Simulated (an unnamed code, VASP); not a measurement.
# Re (Rhenium): VASP beside the unnamed code

Wanted: the spread between two codes on one cell, functional and k mesh. The cell is taken from a series of runs on this material, whose earlier steps may have relaxed, scaled, displaced or heated it; both programs get it as it stands.

Program: the unnamed code. Level of theory: plane waves, with VASP 6.6.1 beside it; LDA. Results are calculated unless marked as measured.

**1. The starting structure**

It takes space group P6_3/mmc (No. 194, hexagonal). The conventional cell has a = 2.714 Å, b = 2.714 Å, c = 4.593 Å, α = 90.00°, β = 90.00°, γ = 120.00°. Nearest to Re lie 12 Re at 2.71 to 2.78 Å.

**2. VASP: zone-centre phonons, LDA**

Second derivatives magnify differences that forces hide, and they need a tight electronic threshold.

Lines of VASP's logs that name or quote its potential files are left out.

The input, INCAR:

```
SYSTEM = Re
PREC = Accurate
ENCUT = 600
EDIFF = 1E-08
NELM = 120
ISMEAR = 1
SIGMA = 0.2
LREAL = .FALSE.
ALGO = Normal
GGA = PW92
NBANDS = 13
LASPH = .TRUE.
LORBIT = 11
LWAVE = .FALSE.
LCHARG = .FALSE.
ISIF = 2
IBRION = 8
GGA_COMPAT = .FALSE.
KPAR = 2
```

The input, POSCAR:

```
Re
1.0
    2.7141012113      0.0000000000      0.0000000000
   -1.3570506057      2.3504805975      0.0000000000
    0.0000000000      0.0000000000      4.5927834323
Re
2
Direct
    0.3333333334      0.6666666668      0.2500000000
    0.6666666668      0.3333333334      0.7500000000
```

The input, KPOINTS:

```
Automatic mesh
0
Gamma
18 18 12
0 0 0
```

Potentials, in the order of the species: Re (LDA family, release 64).

Run with:

```bash
> mpirun -np 2 vasp_std
```

Numbers of over 12 decimals in the logs are rounded to 6 here.

What it wrote:

```text
[banner, memory and clock lines left out]
running    2 mpi-ranks, on    1 nodes
 distrk:  each k-point on    1 cores,    2 groups
 distr:  one band on    1 cores,    1 groups

 POSCAR found type information on POSCAR Re
 POSCAR found :  1 types and       2 ions
|                                                                             |
|               ----> ADVICE to this user running VASP <----                  |
|                                                                             |
|     You enforced a specific xc type in the INCAR file but a different       |
|     [... a line on the potential file left out ...]
|     I HOPE YOU KNOW WHAT YOU ARE DOING!                                     |
|                                                                             |

 LDA part: xc-table for (Slater(with rela. corr.)+PW92), standard interpolation
 POSCAR, INCAR and KPOINTS ok, starting setup
 FFT: planning ... GRIDC
 FFT: planning ... GRID_SOFT
 FFT: planning ... GRID
 WAVECAR not read
 entering main loop
       N       E                     dE             d eps       ncg     rms          rms(c)
DAV:   1     0.116015237466E+03    0.11602E+03   -0.63974E+03  7474   0.122E+03
DAV:   2    -0.201834430169E+02   -0.13620E+03   -0.11957E+03 10613   0.436E+02
DAV:   3    -0.287196682743E+02   -0.85362E+01   -0.74170E+01 11244   0.145E+02
DAV:   4    -0.289163361239E+02   -0.19667E+00   -0.19070E+00 11097   0.135E+01
DAV:   5    -0.289175259350E+02   -0.11898E-02   -0.11890E-02 11095   0.177E+00    0.429E+01
DAV:   6    -0.277994859724E+02    0.11180E+01   -0.98313E-01 11442   0.166E+01    0.180E+01
DAV:   7    -0.274516454299E+02    0.34784E+00   -0.62858E-01 11500   0.129E+01    0.385E-01
DAV:   8    -0.274416682140E+02    0.99772E-02   -0.55286E-03 10641   0.768E-01    0.159E-01
DAV:   9    -0.274404707090E+02    0.11975E-02   -0.47808E-04 10218   0.201E-01    0.415E-02
DAV:  10    -0.274404785257E+02   -0.78167E-05   -0.38227E-05 10809   0.603E-02    0.205E-02
DAV:  11    -0.274404786691E+02   -0.14343E-06   -0.10384E-06 11304   0.105E-02    0.131E-03
DAV:  12    -0.274404786552E+02    0.13926E-07   -0.37541E-08  9174   0.230E-03    0.641E-04
DAV:  13    -0.274404786517E+02    0.34861E-08   -0.36014E-09  5842   0.103E-03
   1 F= -.27440479E+02 E0= -.27440383E+02  d E =-.286115E-03
 Linear response reoptimize wavefunctions to high precision
DAV:   1    -0.274404786521E+02   -0.41064E-09   -0.23169E-09  6881   0.998E-04
DAV:   2    -0.274404786521E+02   -0.28649E-10   -0.32488E-10  5272   0.232E-04
 Linear response DOF=           2
 Linear response progress:
  Degree of freedom:   1/  2
       N       E                     dE             d eps       ncg     rms          rms(c)
RMM:   1    -0.928411296753E-01   -0.92841E-01    0.10774E-01 31152   0.200E+01
RMM:   2    -0.143130799181E+00   -0.50290E-01   -0.56324E-02 52408   0.200E+00    0.123E-01
RMM:   3    -0.142688043719E+00    0.44276E-03   -0.26722E-03 56114   0.377E-01    0.854E-02
RMM:   4    -0.141904771491E+00    0.78327E-03   -0.96885E-04 52809   0.252E-01    0.237E-02
RMM:   5    -0.141966569320E+00   -0.61798E-04   -0.38580E-05 52397   0.666E-02    0.904E-03
RMM:   6    -0.141984922039E+00   -0.18353E-04   -0.75500E-06 55928   0.207E-02    0.220E-03
RMM:   7    -0.141988689686E+00   -0.37676E-05   -0.37693E-07 56709   0.608E-03    0.517E-04
RMM:   8    -0.141988656390E+00    0.33296E-07   -0.17497E-07 55532   0.158E-03    0.326E-04
RMM:   9    -0.141988351879E+00    0.30451E-06   -0.10443E-08 55858   0.626E-04    0.490E-05
RMM:  10    -0.141988418854E+00   -0.66975E-07   -0.69991E-08 58738   0.368E-04    0.150E-05
RMM:  11    -0.141988435883E+00   -0.17029E-07   -0.32702E-08 57724   0.306E-04    0.313E-06
RMM:  12    -0.141988435541E+00    0.34221E-09   -0.45560E-08 59771   0.289E-04    0.176E-06
 first order change of Fermi-energy  -0.17874E-04
 force on displaced ion       1 direction 1 :  -4.573   0.000   0.000
 Linear response progress:
  Degree of freedom:   2/  2
       N       E                     dE             d eps       ncg     rms          rms(c)
RMM:   1    -0.133611432388E+00   -0.13361E+00    0.11244E-01 10912   0.210E+01
RMM:   2    -0.186442297373E+00   -0.52831E-01   -0.44930E-02 16161   0.223E+00    0.182E-01
RMM:   3    -0.187514211998E+00   -0.10719E-02   -0.98102E-03 18380   0.727E-01    0.106E-01
RMM:   4    -0.187488186604E+00    0.26025E-04   -0.31657E-04 18543   0.170E-01    0.609E-02
RMM:   5    -0.187704936896E+00   -0.21675E-03    0.94999E-05 18907   0.118E-01    0.734E-03
RMM:   6    -0.187728152393E+00   -0.23215E-04    0.57667E-06 18171   0.304E-02    0.526E-03
RMM:   7    -0.187726013761E+00    0.21386E-05    0.21744E-05 17913   0.109E-02    0.265E-03
RMM:   8    -0.187739078066E+00   -0.13064E-04    0.22826E-05 18509   0.685E-03    0.562E-04
RMM:   9    -0.187739622766E+00   -0.54470E-06    0.49335E-06 18335   0.249E-03    0.131E-04
RMM:  10    -0.187738914156E+00    0.70861E-06    0.90199E-07 20059   0.786E-04    0.638E-05
RMM:  11    -0.187738942358E+00   -0.28202E-07    0.54807E-07 18516   0.462E-04    0.990E-06
RMM:  12    -0.187738982954E+00   -0.40596E-07    0.31745E-07 20933   0.320E-04    0.523E-06
RMM:  13    -0.187738977389E+00    0.55648E-08    0.15436E-08 19577   0.289E-04    0.205E-06
 first order change of Fermi-energy   0.65717E-04
 force on displaced ion       1 direction 3 :  -0.000   0.000  -0.316
 Linear response finished
```

From OUTCAR (step 2):

```text
ion  position               nearest neighbor table
   1  0.333  0.667  0.250-   2 2.78   2 2.78   2 2.78   2 2.78   2 2.78   2 2.78
   2  0.667  0.333  0.750-   1 2.78   1 2.78   1 2.78   1 2.78   1 2.78   1 2.78

  LATTYP: Found a hexagonal cell.
 ALAT       =     2.7141012113
 C/A-ratio  =     1.6921931331

 Subroutine GETGRP returns: Found 24 space group operations
 (whereof 12 operations were pure point group operations)

The static configuration has the point symmetry D_3d.
 The point group associated with its full space group is D_6h.

 Found    259 irreducible k-points:

   k-points           NKPTS =    259   k-points in BZ     NKDIM =    259   number of bands    NBANDS=     13

   dimension x,y,z NGX =    24 NGY =   24 NGZ =   40
   dimension x,y,z NGXF=    48 NGYF=   48 NGZF=   80

   ENCUT  =  600.0 eV  44.10 Ry    6.64 a.u.   5.42  5.42  9.17*2*pi/ulx,y,z

   NELECT =      14.0000    total number of electrons

 k-points in reciprocal lattice and weights: Automatic mesh
   0.00000000  0.00000000  0.00000000       0.000
   0.05555556 -0.00000000  0.00000000       0.002
   0.11111111 -0.00000000  0.00000000       0.002
   0.16666667 -0.00000000  0.00000000       0.002
   0.22222222 -0.00000000  0.00000000       0.002
   0.27777778 -0.00000000  0.00000000       0.002
   0.33333333 -0.00000000  0.00000000       0.002
   0.38888889 -0.00000000  0.00000000       0.002
   0.44444444 -0.00000000  0.00000000       0.002
[...]
0.33333333  0.27777778  0.50000000       0.003
   0.33333333  0.33333333  0.50000000       0.001

 average (electrostatic) potential at core
       1 -39.3760       2 -39.3760

  Total        0.1691572      0.1691572     -4.0236843     -0.0000000      0.0000000      0.0000000
  in kB        9.2500164      9.2500164   -220.0269100     -0.0000000      0.0000000      0.0000000
  external PRESSURE =     -67.1756257 kB  Pullay stress =       0.0000000 kB

  energy-cutoff  :      600.00
  volume of cell :       29.30
      direct lattice vectors                 reciprocal lattice vectors
     2.714101211  0.000000000  0.000000000     0.368446098  0.212722454  0.000000000
    -1.357050606  2.350480597  0.000000000     0.000000000  0.425444907  0.000000000
     0.000000000  0.000000000  4.592783432     0.000000000  0.000000000  0.217732888

 POSITION                                       TOTAL-FORCE (eV/Angst)
 -----------------------------------------------------------------------------------
     -0.00000      1.56699      1.14820        -0.000000      0.000000      0.000000
      1.35705      0.78349      3.44459         0.000000      0.000000      0.000000
 -----------------------------------------------------------------------------------
    total drift:                               -0.000000     -0.000000      0.000000

 Eigenvectors and eigenvalues of the dynamical matrix
 ----------------------------------------------------

   1 f  =    3.464639 THz    21.768972 2PiTHz  115.567933 cm-1    14.328591 meV
             X         Y         Z           dx          dy          dz
     -0.000000  1.566987  1.148196     0.211141   -0.674848    0.000000
      1.357051  0.783494  3.444588    -0.211141    0.674848    0.000000

   2 f  =    3.464639 THz    21.768972 2PiTHz  115.567933 cm-1    14.328591 meV
             X         Y         Z           dx          dy          dz
     -0.000000  1.566987  1.148196    -0.674848   -0.211141    0.000000
      1.357051  0.783494  3.444588     0.674848    0.211141    0.000000

   3 f  =    0.910066 THz     5.718110 2PiTHz   30.356518 cm-1     3.763727 meV
             X         Y         Z           dx          dy          dz
     -0.000000  1.566987  1.148196     0.000000   -0.000000   -0.707107
      1.357051  0.783494  3.444588    -0.000000   -0.000000    0.707107

   4 f  =    0.000000 THz     0.000000 2PiTHz    0.000002 cm-1     0.000000 meV
             X         Y         Z           dx          dy          dz
     -0.000000  1.566987  1.148196    -0.086609   -0.418393   -0.563423
      1.357051  0.783494  3.444588    -0.086609   -0.418393   -0.563423

   5 f  =    0.000000 THz     0.000000 2PiTHz    0.000001 cm-1     0.000000 meV
             X         Y         Z           dx          dy          dz
     -0.000000  1.566987  1.148196     0.287633    0.496661   -0.413032
      1.357051  0.783494  3.444588     0.287633    0.496661   -0.413032

   6 f/i=    0.000000 THz     0.000000 2PiTHz    0.000001 cm-1     0.000000 meV
             X         Y         Z           dx          dy          dz
     -0.000000  1.566987  1.148196     0.640130   -0.279776    0.109358
      1.357051  0.783494  3.444588     0.640130   -0.279776    0.109358

 ELASTIC MODULI CONTR FROM IONIC RELAXATION (kBar)
 Direction    XX          YY          ZZ          XY          YZ          ZX
 --------------------------------------------------------------------------------
 XX         -55.9547     55.9547     -0.0000      0.0000      0.0000     -0.0000
 YY          55.9547    -55.9547      0.0000      0.0000     -0.0000      0.0000
 ZZ          -0.0000      0.0000     -0.0000      0.0000      0.0000     -0.0000
 XY           0.0000      0.0000      0.0000    -55.9547     -0.0000      0.0000
 YZ           0.0000     -0.0000      0.0000     -0.0000     -0.0000      0.0000
 ZX          -0.0000      0.0000     -0.0000      0.0000      0.0000     -0.0000
 --------------------------------------------------------------------------------
```

The data set Re keeps the semicore shell frozen, which is cheaper and a little less accurate.

**3. The unnamed code: zone-centre phonons, LDA**

The unnamed code runs on its PAW soft_1 files.

The same cell, functional (in two slightly different forms), mesh and smearing now go to the unnamed code, which takes its cutoff from its data sets.

The input, input.yaml:

```yaml
crystal:
  lattice:
    - [2.7141012113, 0.0, 0.0]
    - [-1.3570506057, 2.3504805975, 0.0]
    - [0.0, 0.0, 4.5927834323]
  atoms:
    - { symbol: Re, position: [0.3333333333, 0.6666666667, 0.25] }
    - { symbol: Re, position: [0.6666666667, 0.3333333333, 0.75] }
kpoints:
  mp_grid: { grid: [18, 18, 12] }
hamiltonian:
  xc: lda
  pseudopotentials: { kind: paw, paw: { folder: soft_1 }, xc_functional: pbe }
scf:
  occupations: { method: methfessel_paxton, width: 0.2 }
output:
  eigenvalues: true
phonons:
  method: dfpt
```

Run with:

```bash
> dft run input.yaml --threads 4 --pin off --max-ram 10240MiB --backend cpu --events-out ev --progress --plain --runs-dir out
```

What it wrote:

```text
zone centre: on kpoints.mp_grid the ground state, and the responses unless they are solved on pairs of k-points, stand on 637 of the mesh's 3888 k-points, reduced under 4 symmetry operations, with k and −k counted as one. Each operation leaves every solved displacement unchanged or reverses it
Engine: dft, x86_64-unknown-linux-gnu
Pseudopotentials: kind: paw
Pseudopotential: Re, paw, valence charge 15, recommended cutoff 420 eV (normal), soft_1/Re.paw
Functional definition: SPW92
  exchange = slater_x
  correlation = pw_c
Crystal: 2 atoms, lattice volume = 29.299 Å³
Basis set: ecut = 420 eV, 573 PW (Γ), exchange–correlation on 40×40×64 points (8 copies of the dense FFT grid, shifted against one another)
Bands: 19, of which v1, the nominal top of the filled ones, is band 15 counted from 1 (14 counted from 0)
Symmetry: 24 space group operations
k-points: 637 of 3888 (irreducible under 4 space group operations, time reversal used)
Non-local potential: Re, projectors of the file, l = 0: 3, l = 1: 2, l = 2: 2, l = 3: 1
PAW form: soft (Blöchl's): semilocal exchange-correlation on the pseudo side does not see the compensation charge
PAW frozen core: Re, regenerated for the run's functional, and the local potential with it (the file was generated under x = pbe(κ = 0.804, μ = 0.219515), c = pbe(β = 0.066725))
PAW one-centre angular grid: Re, 590 points (default); XC on 64 Gauss nodes
Initial density: superposition of atomic densities (chi_scale 0.1, normalization cell)
Initial wavefunctions: pseudopotential atomic-orbital guess
Functional: x = slater, c = lda
SCF iter   1: F=—  HF=-21217.478256 eV  |F-HF|=—  |Δ(HF+E_count)|=         —  Δρ=6.02e-2  dr2=9.68e-1  ethr=3.10e-3  ⟨swp⟩=4.5  Hψ=47916  notcnv=0
preconditioner: auto → Kerker (q_TF=auto, 2.739 Å⁻¹)  [metal: Δε(μ)=0.006 eV  Ē_g=6.401 eV  σ=0.200 eV  W_gap=0.03  n_scr=10 (ndim 8)  ℏωp=25.7 eV  f_vac=0.000  D(μ)=1.55/eV (n_scr^D=22)]
SCF iter   2: F=—  HF=-21217.194917 eV  |F-HF|=—  |Δ(HF+E_count)|=   2.83e-1  S|Δr|=    0.00e0  Δρ=3.38e-2  dr2=2.93e-1  ethr=3.10e-3  ⟨swp⟩=2.0  Hψ=19437  notcnv=0  defer=9
SCF iter   3: F=—  HF=-21217.076696 eV  |F-HF|=—  |Δ(HF+E_count)|=   1.18e-1  S|Δr|=    0.00e0  Δρ=2.88e-3  dr2=8.80e-4  ethr=9.78e-4  ⟨swp⟩=3.0  Hψ=23246  notcnv=0  defer=9
SCF iter   4: F=—  HF=-21217.076854 eV  |F-HF|=—  |Δ(HF+E_count)|=   1.58e-4  S|Δr|=    0.00e0  Δρ=3.52e-4  dr2=2.45e-5  ethr=2.93e-6  ⟨swp⟩=2.2  Hψ=19635  notcnv=0  defer=9
SCF iter   5: F=—  HF=-21217.076848 eV  |F-HF|=—  |Δ(HF+E_count)|=   5.86e-6  S|Δr|=    0.00e0  Δρ=5.94e-5  dr2=5.41e-7  ethr=8.17e-8  ⟨swp⟩=2.0  Hψ=16378  notcnv=0  defer=9
SCF iter   6: F=—  HF=-21217.076848 eV  |F-HF|=—  |Δ(HF+E_count)|=   5.04e-7  S|Δr|=    0.00e0  Δρ=7.77e-6  dr2=1.20e-8  ethr=1.80e-9  ⟨swp⟩=2.3  Hψ=18455  notcnv=0  defer=9
SCF iter   7: F=—  HF=-21217.076848 eV  |F-HF|=—  |Δ(HF+E_count)|=   3.40e-9  S|Δr|=    0.00e0  Δρ=1.22e-6  dr2=3.87e-10  ethr=4.01e-11  ⟨swp⟩=3.0  Hψ=23550  notcnv=0  defer=9
SCF iter   8: F=—  HF=-21217.076848 eV  |F-HF|=—  |Δ(HF+E_count)|=  1.31e-10  S|Δr|=    0.00e0  Δρ=2.49e-7  dr2=1.27e-11  ethr=1.29e-12  ⟨swp⟩=2.9  Hψ=22299  notcnv=0  defer=9
SCF iter   9: F=-21217.076848 eV  HF=-21217.076848 eV  |F-HF|=7.28e-12  |Δ(HF+E_count)|=  3.64e-12  S|Δr|=    0.00e0  Δρ=3.46e-8  dr2=2.34e-13  ethr=1.00e-12  ⟨swp⟩=5.1  Hψ=47051  notcnv=0
the search or the solves at the SCF's close seem to have found levels that the self-consistency loop had missed (the run counts 2). By its estimate they hold under 1e-12 electrons; where the run keeps them, the occupations were computed again with them
SCF 1 converged in 9 iterations: F = -21217.076848 eV  dr2 = 2.34e-13
  greatest PAW one-centre occupation: 0.999 electrons in one spin orbital (limit 2), on the Re atom at site 1 (counted from 0), in its partial waves of l = 0
DFPT response loops at Γ: preconditioner auto → Kerker (q_TF=auto, 2.739 Å⁻¹) (partly filled bands, converged f_vac=0.000); β = 1.00, the filter's whole step (`scf.mixing.beta` (0.50) is not read by the response loops under this deck's `scf.mixing.preconditioner`; to damp them name `kerker` or `kerker_dos`, under which they read `scf.mixing.beta`, and type it under 1.00, their step now; both keys bind the ground state too); Broyden in place of MSR1
SCF converged after 9 iterations
Stability not checked: this state was not tested for a lower state beside it, because cold or Methfessel-Paxton smearing, or corrected tetrahedra, fill the levels in a way that the test cannot read (fill_not_monotonic; see scf.lower_state_search)
Free energy (F): -21217.076848 eV
Harris-Foulkes:  -21217.076848 eV  (|F-HF|=7.28e-12)
Internal energy: -21217.076475 eV  (E = F + TS)
E sigma→0 (E₀):  -21217.076754 eV
Entropy (-TS):   -0.000373 eV (-0.186 meV/atom)
Fermi energy:    23.865458 eV
--- Per-component energies (eV) ---
  E_band       = -148.645898
  E_kinetic    = 1047.972989
  E_local      = -1551.144294  (includes V_loc(G=0)·N_el)
  E_nonlocal   = 171.802318
  E_hartree    = 539.079978
  E_xc         = -708.796139
  E_vxc        = -581.738903  (∫ρ·V_xc dr)
  E_paw        = -16893.019344  (= ΣΔE_a)
  E_vpaw       = -313.698053  (= ΣTr[D̂ρ^β])
  E_aug_tail   = 0.000098  (compensation charges beyond the density's cutoff)
  E_ewald      = -3823.610421
  E_core_change = 0.638340  (= ΣΔE_core)
  E_smearing   = -0.000373  (= −TS)
  E_closure    = -0.000000  (closes the sum)
  Σ components = -21217.076848   (vs F -21217.076848, Δ=0.00e0)
--- Band table (eV; the first three rows and the last of 637) ---
  k-point 0: bands = [... 11 lower, 22.2753, 22.2753, 22.9857, 22.9857, 24.0169, 24.4043, 24.4043, 27.2048]
  k-point 1: bands = [... 11 lower, 22.2511, 22.2511, 22.9467, 22.9467, 23.7901, 24.4947, 24.4947, 27.2023]
  k-point 2: bands = [... 11 lower, 22.1970, 22.1970, 22.8394, 22.8394, 23.2141, 24.7430, 24.7430, 27.1813]
  k-point 636: bands = [... 11 lower, 20.4867, 21.7016, 21.7016, 23.5879, 23.5879, 27.7174, 27.7174, 30.4215]
--- Phonons (Γ-DFPT): 2 representative perturbations + reference, on 637 of 3888 k-points (Σ response iterations 5) ---
  k mesh reduced under 4 symmetry operations, with k and −k counted as one. Each operation leaves every solved displacement unchanged or reverses it
  ASR residual: 7.766e-5 → 0.000e0 eV/Å²; symmetrization residual: 5.186e-10 eV/Å²
  ASR residual per site (eV/Å²): 7.77e-5 7.77e-5
  Γ frequencies (cm⁻¹): 0.00 0.00 0.00 44.07 115.65 115.65
  non-analytic LO–TO correction: not included (Born effective charges unavailable; polar crystals: no LO–TO splitting at Γ)
```

It took 57 s on 4 threads of AMD EPYC (Zen 3), shared host; peak memory 1.2 GiB.

Reading the cycles: dr2 is the Hartree energy of the density residual (eV), the measure of convergence; HF is the Harris–Foulkes estimate of the energy, which meets the free energy F at convergence.

**4. Comparison**

Known differences besides the potentials themselves: the data sets hold 30 valence electrons in the unnamed code (on its PAW soft_1 files) and 14 in VASP; the cutoff is 420 eV in the unnamed code and 600 eV in VASP; VASP's log shows a relativistic correction to its local exchange, the unnamed code's none. Total energies have different zeros and are not compared.

Both answers:

```tsv
quantity	unnamed code	VASP	difference
optical mode 1 (cm⁻¹)	44.1	30.4	+13.7
optical mode 2 to 3 (cm⁻¹)	115.7	115.6	+0.07 %
```

Modes are paired by rising frequency, not by their patterns, so a pair may set unlike modes beside each other; they are those without the splitting of longitudinal modes.

**5. Further runs**

Further runs change the set-up of one program: the unnamed code's method, potentials or start, or VASP's data sets, cutoff or form of LDA. The table gives the unnamed code less VASP for each quantity, since a change that brings one quantity closer may part another.

```tsv
run	optical mode 1 (cm⁻¹)	optical mode 2 to 3 (%)
as above	14	0.071
VASP with the data sets Re_sv_GW and a cutoff of 500 eV	-0.51	-0.64
```

**6. What came out**

| Property | Result |
| --- | --- |
| r.m.s. difference of the optical zone-centre modes, each program's sorted by frequency (zone-centre phonons, LDA) | 7.9 cm⁻¹ |

**Reading.** The r.m.s. difference of the optical zone-centre modes, each program's sorted by frequency is 7.9 cm⁻¹ (zone-centre phonons, LDA). The data sets hold unlike numbers of valence electrons (30 in the unnamed code and 14 in VASP), so part of the differences may come from the potentials. Zone-centre phonons, LDA, VASP with the data sets Re_sv_GW and a cutoff of 500 eV: the difference in optical mode 1 goes from 14 to -0.51 cm⁻¹; the difference in optical mode 2 to 3 goes from 0.071 to -0.64 %. How closely two codes agree says nothing of how well the functional describes the real material.

[Lines on the potential files, build, host, timing and source positions are cut from VASP's logs without a mark.]

[Logs are printed without paths, hosts, clocks, repeated set-up lines and the standing remarks that a program may print on its own settings, such as how far it seeks lower states.]

[Hosts, paths, dates, database ids (printed as entryN), source tags and the programs' standing remarks are cut or masked in the printed files.]

[VASP runs that did not converge can be left out without a line of their own.]
